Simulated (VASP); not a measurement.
# BaC2 (P-6m2) in VASP: a series of runs

Runs on BaC2. Level: PBE. Tasks: relaxation of cell and atoms, single point.

Everything below comes from runs of VASP 6.6.1. Logs are shortened: lines on timing, memory, paths and dates and some standing lists are left out, and cuts for length are marked.

### Step 1. The cell of the first run

The structure is hexagonal, space group P-6m2 (No. 187). The conventional cell has a = 4.195 Å, b = 4.195 Å, c = 4.612 Å, α = 90.00°, β = 90.00°, γ = 120.00°. Within 3.9 Å of Ba (site symmetry -6m2) lie 12 C at 2.95 to 3.81 Å. Within 1.7 Å of C (site symmetry 3m) lie 1 C at 1.26 Å.

The cell was generated, and may not be a known phase.

### Step 2. Relaxation of cell and atoms, PBE

The input, INCAR:

```
SYSTEM = BaC2
  PREC = Accurate
  ENCUT = 600
  EDIFF = 1E-7
  ISMEAR = 0
  SIGMA = 0.02
  LREAL = .FALSE.
  LASPH = .TRUE.
  NELM = 120
  ALGO = Normal
  ISIF = 3
  LWAVE = .FALSE.
  LCHARG = .FALSE.
  GGA = PE
  IBRION = 2
  NSW = 100
  EDIFFG = -0.01
  GGA_COMPAT = .FALSE.
  NELMIN = 4
```

The input, KPOINTS:

```
Automatic mesh
0
G
  6 6 6
  0 0 0
```

The input, POSCAR:

```
BaC2
1.0
    4.1954925813      0.0000000000      0.0000000000
   -2.0977462906      3.6334031568      0.0000000000
    0.0000000000      0.0000000000      4.6115927256
Ba C
1 2
Direct
    0.0000000000      0.0000000000      0.0000000000
    0.3333333333      0.6666666667      0.6364494869
    0.3333333333      0.6666666667      0.3635505131
```

Potentials or basis: VASP PAW PBE potentials, release 64 (Ba_sv, C).

On the command line:

```bash
$ cat potpaw_PBE.64/Ba_sv/POTCAR potpaw_PBE.64/C/POTCAR > POTCAR
$ mpirun -np 1 vasp_std > vasp.out
```

OUTCAR:

```text
SYSTEM = BaC2
   PREC = Accurate
   ENCUT = 600
   EDIFF = 1E-7
   ISMEAR = 0
   LREAL = .FALSE.
   LASPH = .TRUE.
   NELM = 120
   ISIF = 3
   GGA = PE
   IBRION = 2
   NSW = 100
   EDIFFG = -0.01
   NELMIN = 4

 ion  position               nearest neighbor table
   1  0.000  0.000  0.000-   2 2.95   3 2.95   2 2.95   3 2.95   2 2.95   3 2.95
   2  0.333  0.667  0.636-   3 1.26   1 2.95   1 2.95   1 2.95
   3  0.333  0.667  0.364-   2 1.26   1 2.95   1 2.95   1 2.95

  LATTYP: Found a hexagonal cell.
 ALAT       =     4.1954925813
 C/A-ratio  =     1.0991779001

  Lattice vectors:

 A1 = (   4.1954925813,   0.0000000000,   0.0000000000)
 A2 = (  -2.0977462906,   3.6334031568,   0.0000000000)
 A3 = (   0.0000000000,   0.0000000000,   4.6115927256)

Analysis of symmetry for initial positions (statically):
=====================================================================
 Subroutine PRICEL returns:
 Original cell was already a primitive cell.

 Routine SETGRP: Setting up the symmetry group for a
 hexagonal supercell.

 Subroutine GETGRP returns: Found 12 space group operations
 (whereof 12 operations were pure point group operations)
 out of a pool of 24 trial point group operations.

The static configuration has the point symmetry D_3h.

Analysis of symmetry for dynamics (positions and initial velocities):
=====================================================================
 Subroutine PRICEL returns:
 Original cell was already a primitive cell.

 Routine SETGRP: Setting up the symmetry group for a
 hexagonal supercell.

 Subroutine GETGRP returns: Found 12 space group operations
 (whereof 12 operations were pure point group operations)
 out of a pool of 24 trial point group operations.

The dynamic configuration has the point symmetry D_3h.

 Subroutine INISYM returns: Found 12 space group operations
 (whereof 12 operations are pure point group operations),
 and found     1 'primitive' translations

----------------------------------------------------------------------------------------

                                     Primitive cell

  volume of cell :      70.2987

  direct lattice vectors                    reciprocal lattice vectors
     4.195492581  0.000000000  0.000000000     0.238351035  0.137612034  0.000000000
    -2.097746291  3.633403157  0.000000000     0.000000000  0.275224069  0.000000000
     0.000000000  0.000000000  4.611592726     0.000000000  0.000000000  0.216844821

  length of vectors
     4.195492581  4.195492581  4.611592726     0.275224069  0.275224069  0.216844821

  position of ions in fractional coordinates (direct lattice)
     0.000000000  0.000000000  0.000000000
     0.333333333  0.666666667  0.636449487
     0.333333333  0.666666667  0.363550513

  ion indices of the primitive-cell ions
   primitive index   ion index
                 1           1
                 2           2
                 3           3

----------------------------------------------------------------------------------------

 KPOINTS: Automatic mesh

Automatic generation of k-mesh.
 Grid dimensions read from file:
 generate k-points for:    6    6    6

 Generating k-lattice:

  Cartesian coordinates                     Fractional coordinates (reciprocal lattice)
     0.039725173  0.022935339  0.000000000     0.166666667 -0.000000000  0.000000000
     0.000000000  0.045870678  0.000000000     0.000000000  0.166666667  0.000000000
     0.000000000  0.000000000  0.036140804     0.000000000  0.000000000  0.166666667

  Length of vectors
     0.045870678  0.045870678  0.036140804

  Shift w.r.t. Gamma in fractional coordinates (k-lattice)
     0.000000000  0.000000000  0.000000000

 Subroutine IBZKPT returns following result:
 ===========================================

 Found     28 irreducible k-points:

 Following reciprocal coordinates:
            Coordinates               Weight
  0.000000  0.000000  0.000000      1.000000
  0.166667  0.000000  0.000000      6.000000
  0.333333  0.000000  0.000000      6.000000
  0.500000  0.000000  0.000000      3.000000
  0.166667  0.166667  0.000000      6.000000
  0.333333  0.166667  0.000000     12.000000
[... 16 lines left out ...]
  0.166667  0.000000  0.500000      6.000000
  0.333333  0.000000  0.500000      6.000000
 [... further k-points ...]
   k-points           NKPTS =     28   k-points in BZ     NKDIM =     28   number of bands    NBANDS=     13
   number of dos      NEDOS =    301   number of ions     NIONS =      3
   total plane-waves  NPLWV =  51840
   dimension x,y,z NGX =    36 NGY =   36 NGZ =   40
   dimension x,y,z NGXF=    72 NGYF=   72 NGZF=   80
   ions per type =               1   2
   NGX,Y,Z   is equivalent  to a cutoff of  14.26, 14.26, 14.42 a.u.
   NGXF,Y,Z  is equivalent  to a cutoff of  28.53, 28.53, 28.84 a.u.
 SYSTEM =  BaC2
   PREC   = accura    normal or accurate (medium, high low for compatibility)
   ISTART =      0    job   : 0-new  1-cont  2-samecut
   ICHARG =      2    charge: 1-file 2-atom 10-const
   ISPIN  =      1    spin polarized calculation?
   LNONCOLLINEAR =      F non collinear calculations
   LSORBIT =      F    spin-orbit coupling
   LASPH  =      T    aspherical Exc in radial PAW
   ENCUT  =  600.0 eV  44.10 Ry    6.64 a.u.   8.38  8.38  9.21*2*pi/ulx,y,z
   NELM   =    120;   NELMIN=  4; NELMDL= -5     # of ELM steps
   EDIFF  = 0.1E-06   stopping-criterion for ELM
   LREAL  =      F    real-space projection
   EDIFFG = -.1E-01   stopping-criterion for IOM
   NSW    =    100    number of steps for IOM
   IBRION =      2    ionic relax: 0-MD 1-quasi-New 2-CG
   NFREE  =      1    steps in history (QN), initial steepest desc. (CG)
   ISIF   =      3    stress and relaxation
   ISYM   =      2    0-nonsym 1-usesym 2-fastsym
   POTIM  = 0.5000    time-step for ionic-motion
   TEBEG  =    0.0;   TEEND  =   0.0 temperature during run
   PSTRESS=    0.0 pullay stress
   NELECT =      18.0000    total number of electrons
   NUPDOWN=      -1.0000    fix difference up-down
   EMIN   =  10.00;   EMAX   =-10.00  energy-range for DOS
   EFERMI =   0.00;   METHOD = LEGACY
   ISMEAR =     0;   SIGMA  =   0.02  broadening in eV -4-tet -1-fermi 0-gaus
   EFERMI_NEDOS =   21; number of points for ismear=-14 and -15
   IALGO  =     38    algorithm
   IMIX   =      4    mixing-type and parameters
     AMIX     =   0.40;   BMIX     =  1.00
     AMIX_MAG =   1.60;   BMIX_MAG =  1.00
  volume/ion in A,a.u.               =      23.43       158.13
  Fermi-wavevector in a.u.,A,eV,Ry     =   1.039561  1.964485 14.703631  1.080686
  Thomas-Fermi vector in A             =   2.174096
   LORBIT       =      0    0 simple, 1 ext, 2 COOP (PROOUT), +10 PAW based schemes
   GGA     = PE    functional components
   LHFCALC =     F    Hartree Fock is set to
   AEXX    =    0.0000 exact exchange contribution
   IVDW    =     0    specifies the selected vdW correction
   LEPSILON=     F    determine dielectric tensor
   LRPA    =     F    only Hartree local field effects (RPA)
 conjugate gradient relaxation of ions
 non-spin polarized calculation
 Gauss-broadening in eV      SIGMA  =   0.02
  energy-cutoff  :      600.00
  volume of cell :       70.30
 maximum number of plane-waves:      2376
 NGX is ok and might be reduce to    36
   NGX = 17   NGY = 17   NGZ = 19

--------------------------------------- Ionic step        1  -------------------------------------------

 number of electron      18.0000000 magnetization

 Free energy of the ion-electron system (eV)
  ---------------------------------------------------
  ext. energy  EPLUGINS =         0.00000000
  ---------------------------------------------------
  free energy    TOTEN  =       -19.73919818 eV

  energy without entropy =      -19.73919818  energy(sigma->0) =      -19.73919818

------------------------ aborting loop because EDIFF is reached ----------------------------------------

  FORCE on cell =-STRESS in cart. coord.  units (eV):
  Direction    XX          YY          ZZ          XY          YZ          ZX
  --------------------------------------------------------------------------------------
  -------------------------------------------------------------------------------------
  Total        0.2854141      0.2854141      0.3842751      0.0000000      0.0000000     -0.0000000
  in kB        6.5048695      6.5048695      8.7580075      0.0000000      0.0000000     -0.0000000
  external PRESSURE =       7.2559155 kB  Pullay stress =       0.0000000 kB
[... 92 lines left out ...]
  FREE ENERGIE OF THE ION-ELECTRON SYSTEM (eV)
  ---------------------------------------------------
  free  energy   TOTEN  =       -19.7402628491 eV

  energy  without entropy=      -19.7402628491  energy(sigma->0) =      -19.74026285

[... ionic steps 4 to 8 ...]

--------------------------------------- Ionic step        9  -------------------------------------------

 number of electron      18.0000000 magnetization

------------------------ aborting loop because EDIFF is reached ----------------------------------------
[... 69 lines left out ...]
--------------------------------------- Ionic step       11  -------------------------------------------

 number of electron      18.0000000 magnetization

 Free energy of the ion-electron system (eV)
  ---------------------------------------------------
  ext. energy  EPLUGINS =         0.00000000
  ---------------------------------------------------
  free energy    TOTEN  =       -19.74190572 eV

  energy without entropy =      -19.74190572  energy(sigma->0) =      -19.74190572

 E-fermi :   0.8652     XC(G=0):  -8.3164

 val. band max:        0.6964692795   @ k =   0.0000   0.0000   0.5000
 cond. band min:       3.0980107957   @ k =   0.1667   0.1667   0.5000
 fundamental gap:      2.4015415162
 Fermi energy:         0.8652306474

 k-point     1 :       0.0000    0.0000    0.0000
  band No.  band energies     occupation
      1     -25.9715      2.00000
      2     -11.5153      2.00000
      3     -11.1763      2.00000
      4     -10.9299      2.00000
      5     -10.9299      2.00000
      6      -2.0263      2.00000
      7      -1.5337      2.00000
      8      -0.5659      2.00000
      9      -0.5659      2.00000
     10       3.8352      0.00000
     11       5.3382      0.00000
     12       5.3382      0.00000
     13       5.5659      0.00000
[... 354 lines left out ...]
  band No.  band energies     occupation
      1     -25.9174      2.00000
      2     -11.8560      2.00000
      3     -11.4529      2.00000
      4     -11.0200      2.00000
      5     -10.7318      2.00000
      6      -3.1159      2.00000
      7      -0.9537      2.00000
      8      -0.7646      2.00000
      9       0.3140      2.00000
     10       3.1282      0.00000
     11       5.1471      0.00000
     12       6.3467      0.00000
     13       6.4142      0.00000

 [... further k-points ...]

------------------------ aborting loop because EDIFF is reached ----------------------------------------

  FORCE on cell =-STRESS in cart. coord.  units (eV):
  Direction    XX          YY          ZZ          XY          YZ          ZX
  --------------------------------------------------------------------------------------
  -------------------------------------------------------------------------------------
  Total       -0.0074855     -0.0074855     -0.0193441     -0.0000000     -0.0000000      0.0000000
  in kB       -0.1674255     -0.1674255     -0.4326634     -0.0000000     -0.0000000      0.0000000
  external PRESSURE =      -0.2558381 kB  Pullay stress =       0.0000000 kB
[... 18 lines left out ...]
  FREE ENERGIE OF THE ION-ELECTRON SYSTEM (eV)
  ---------------------------------------------------
  free  energy   TOTEN  =       -19.7419057159 eV

  energy  without entropy=      -19.7419057159  energy(sigma->0) =      -19.74190572

 reached required accuracy - stopping structural energy minimisation
```

Wall time 3.5 min (1 thread of Intel Xeon 8481C, shared host); peak memory 0.24 GiB.

Results:

* Free energy: -19.7419 eV
* Relaxed volume: 23.88 Å³/atom
* Relaxed cell: a = 4.224 Å, b = 4.224 Å, c = 4.636 Å, α = 90.00°, β = 90.00°, γ = 120.00°
* Space group after relaxing (to 0.1 Å): P-6m2 (No. 187)
* Energy gained by relaxing: 0.9 meV/atom
* Ionic steps: 11
* Pressure after relaxing: 0.0 GPa
* Largest force after relaxing: 0.009 eV/Å
* Band gap on the k mesh: 2.40 eV (least direct gap 2.64 eV)

Forces on the atoms (eV/Å):
```
Ba   0.000  0.000  0.000
C    0.000  0.000  0.009
C    0.000  0.000 -0.009
```

The path:
```tsv
step	energy change (eV)	largest force (eV/Å)	pressure (GPa)	volume (Å³)
1	0.0000	0.0320	0.73	70.30
2	0.0009	0.7180	-0.52	71.38
3	-0.0011	0.2907	0.19	70.75
4	-0.0022	0.1492	0.10	71.12
5	-0.0027	0.0107	0.01	71.54
6	-0.0027	0.0168	0.01	71.56
7	-0.0027	0.0064	-0.01	71.57
8	-0.0027	0.0148	-0.04	71.61
9	-0.0027	0.0078	-0.03	71.61
10	-0.0027	0.0141	-0.02	71.63
11	-0.0027	0.0094	-0.03	71.63
```

Final structure:
```
Ba C
1.0
     4.22392    0.00000    0.00000
    -2.11196    3.65803    0.00000
     0.00000    0.00000    4.63603
Ba C
1 2
Direct
  0.00000 0.00000 0.00000
  0.33333 0.66667 0.63588
  0.33333 0.66667 0.36412
```

Levels at points of the mesh, in eV from the valence-band top:
| k point | band 6 | band 7 | band 8 | band 9 | band 10 | band 11 | band 12 | band 13 |
| --- | --- | --- | --- | --- | --- | --- | --- | --- |
| (0.00, 0.00, 0.00) | -2.72 | -2.23 | -1.26 | -1.26 | 3.14 | 4.64 | 4.64 | 4.87 |
| (0.50, 0.00, 0.00) | -3.38 | -2.29 | -1.29 | -1.08 | 3.24 | 3.71 | 4.24 | 5.56 |
| (0.00, 0.00, 0.50) | -4.43 | -1.17 | -1.17 | 0.00 | 2.95 | 2.95 | 4.06 | 5.92 |
| (0.50, 0.00, 0.50) | -3.67 | -1.82 | -1.55 | -0.46 | 2.69 | 5.24 | 5.58 | 5.73 |

Caveat: spin-orbit coupling is left out, which moves the levels of the heavy elements. A k mesh can miss the band edges.

### Step 3. Single point, PBE

This run uses another cell than the first one, of 23.58 Å³/atom.

The input, INCAR:

```
SYSTEM = BaC2
PREC = Accurate
ENCUT = 600
EDIFF = 1E-6
ISMEAR = 0
SIGMA = 0.1
LREAL = .False.
LASPH = .True.
NELM = 120
ALGO = Normal
ISIF = 2
LWAVE = .False.
LCHARG = .False.
GGA = PE
NBANDS = 16
GGA_COMPAT = .False.
```

The input, KPOINTS:

```
regular mesh
0
Gamma
  6 6 2
  0 0 0
```

The input, POSCAR:

```
BaC2
1.0
    4.2068507836     -0.0000000045      0.0000000000
   -2.1034253879      3.6432396508      0.0000000000
    0.0000000000      0.0000000000      4.6155941917
Ba C
1 2
Direct
    0.0000000000      0.0000000000      0.0000000000
    0.3333333333      0.6666666667      0.6361321066
    0.3333333333      0.6666666667      0.3638678934
```

Potentials or basis: VASP PAW PBE potentials, release 64 (Ba_sv, C).

On the command line:

```bash
$ cat potpaw_PBE.64/Ba_sv/POTCAR potpaw_PBE.64/C/POTCAR > POTCAR
$ mpirun -np 1 vasp_std > vasp.out
```

It took 24 s on 1 thread of Intel Xeon (Emerald Rapids), shared host; peak memory 0.22 GiB.

The run converged. Its results:

```
Free energy            : -19.6958 eV
Pressure               : 0.7 GPa
Largest force          : 0.010 eV/Å
Band gap on the k mesh : 2.37 eV (least direct gap 2.62 eV)
```

Forces in eV/Å, atoms in the order of the input:
```
Ba   0.000  0.000  0.000
C    0.000  0.000  0.010
C    0.000  0.000 -0.010
```

Levels at points of the mesh, in eV from the valence-band top:
| k point | band 7 | band 8 | band 9 | band 10 | band 11 | band 12 |
| --- | --- | --- | --- | --- | --- | --- |
| (0.00, 0.00, 0.00) | -2.27 | -1.30 | -1.30 | 3.11 | 4.63 | 4.63 |
| (0.50, 0.00, 0.00) | -2.34 | -1.32 | -1.10 | 3.22 | 3.69 | 4.24 |
| (0.00, 0.00, 0.50) | -1.20 | -1.20 | 0.00 | 2.91 | 2.91 | 4.07 |
| (0.50, 0.00, 0.50) | -1.86 | -1.59 | -0.48 | 2.69 | 5.24 | 5.59 |

Caveat: the k points lie up to 0.68 Å⁻¹ apart; spin-orbit coupling is left out, which moves the levels of the heavy elements.
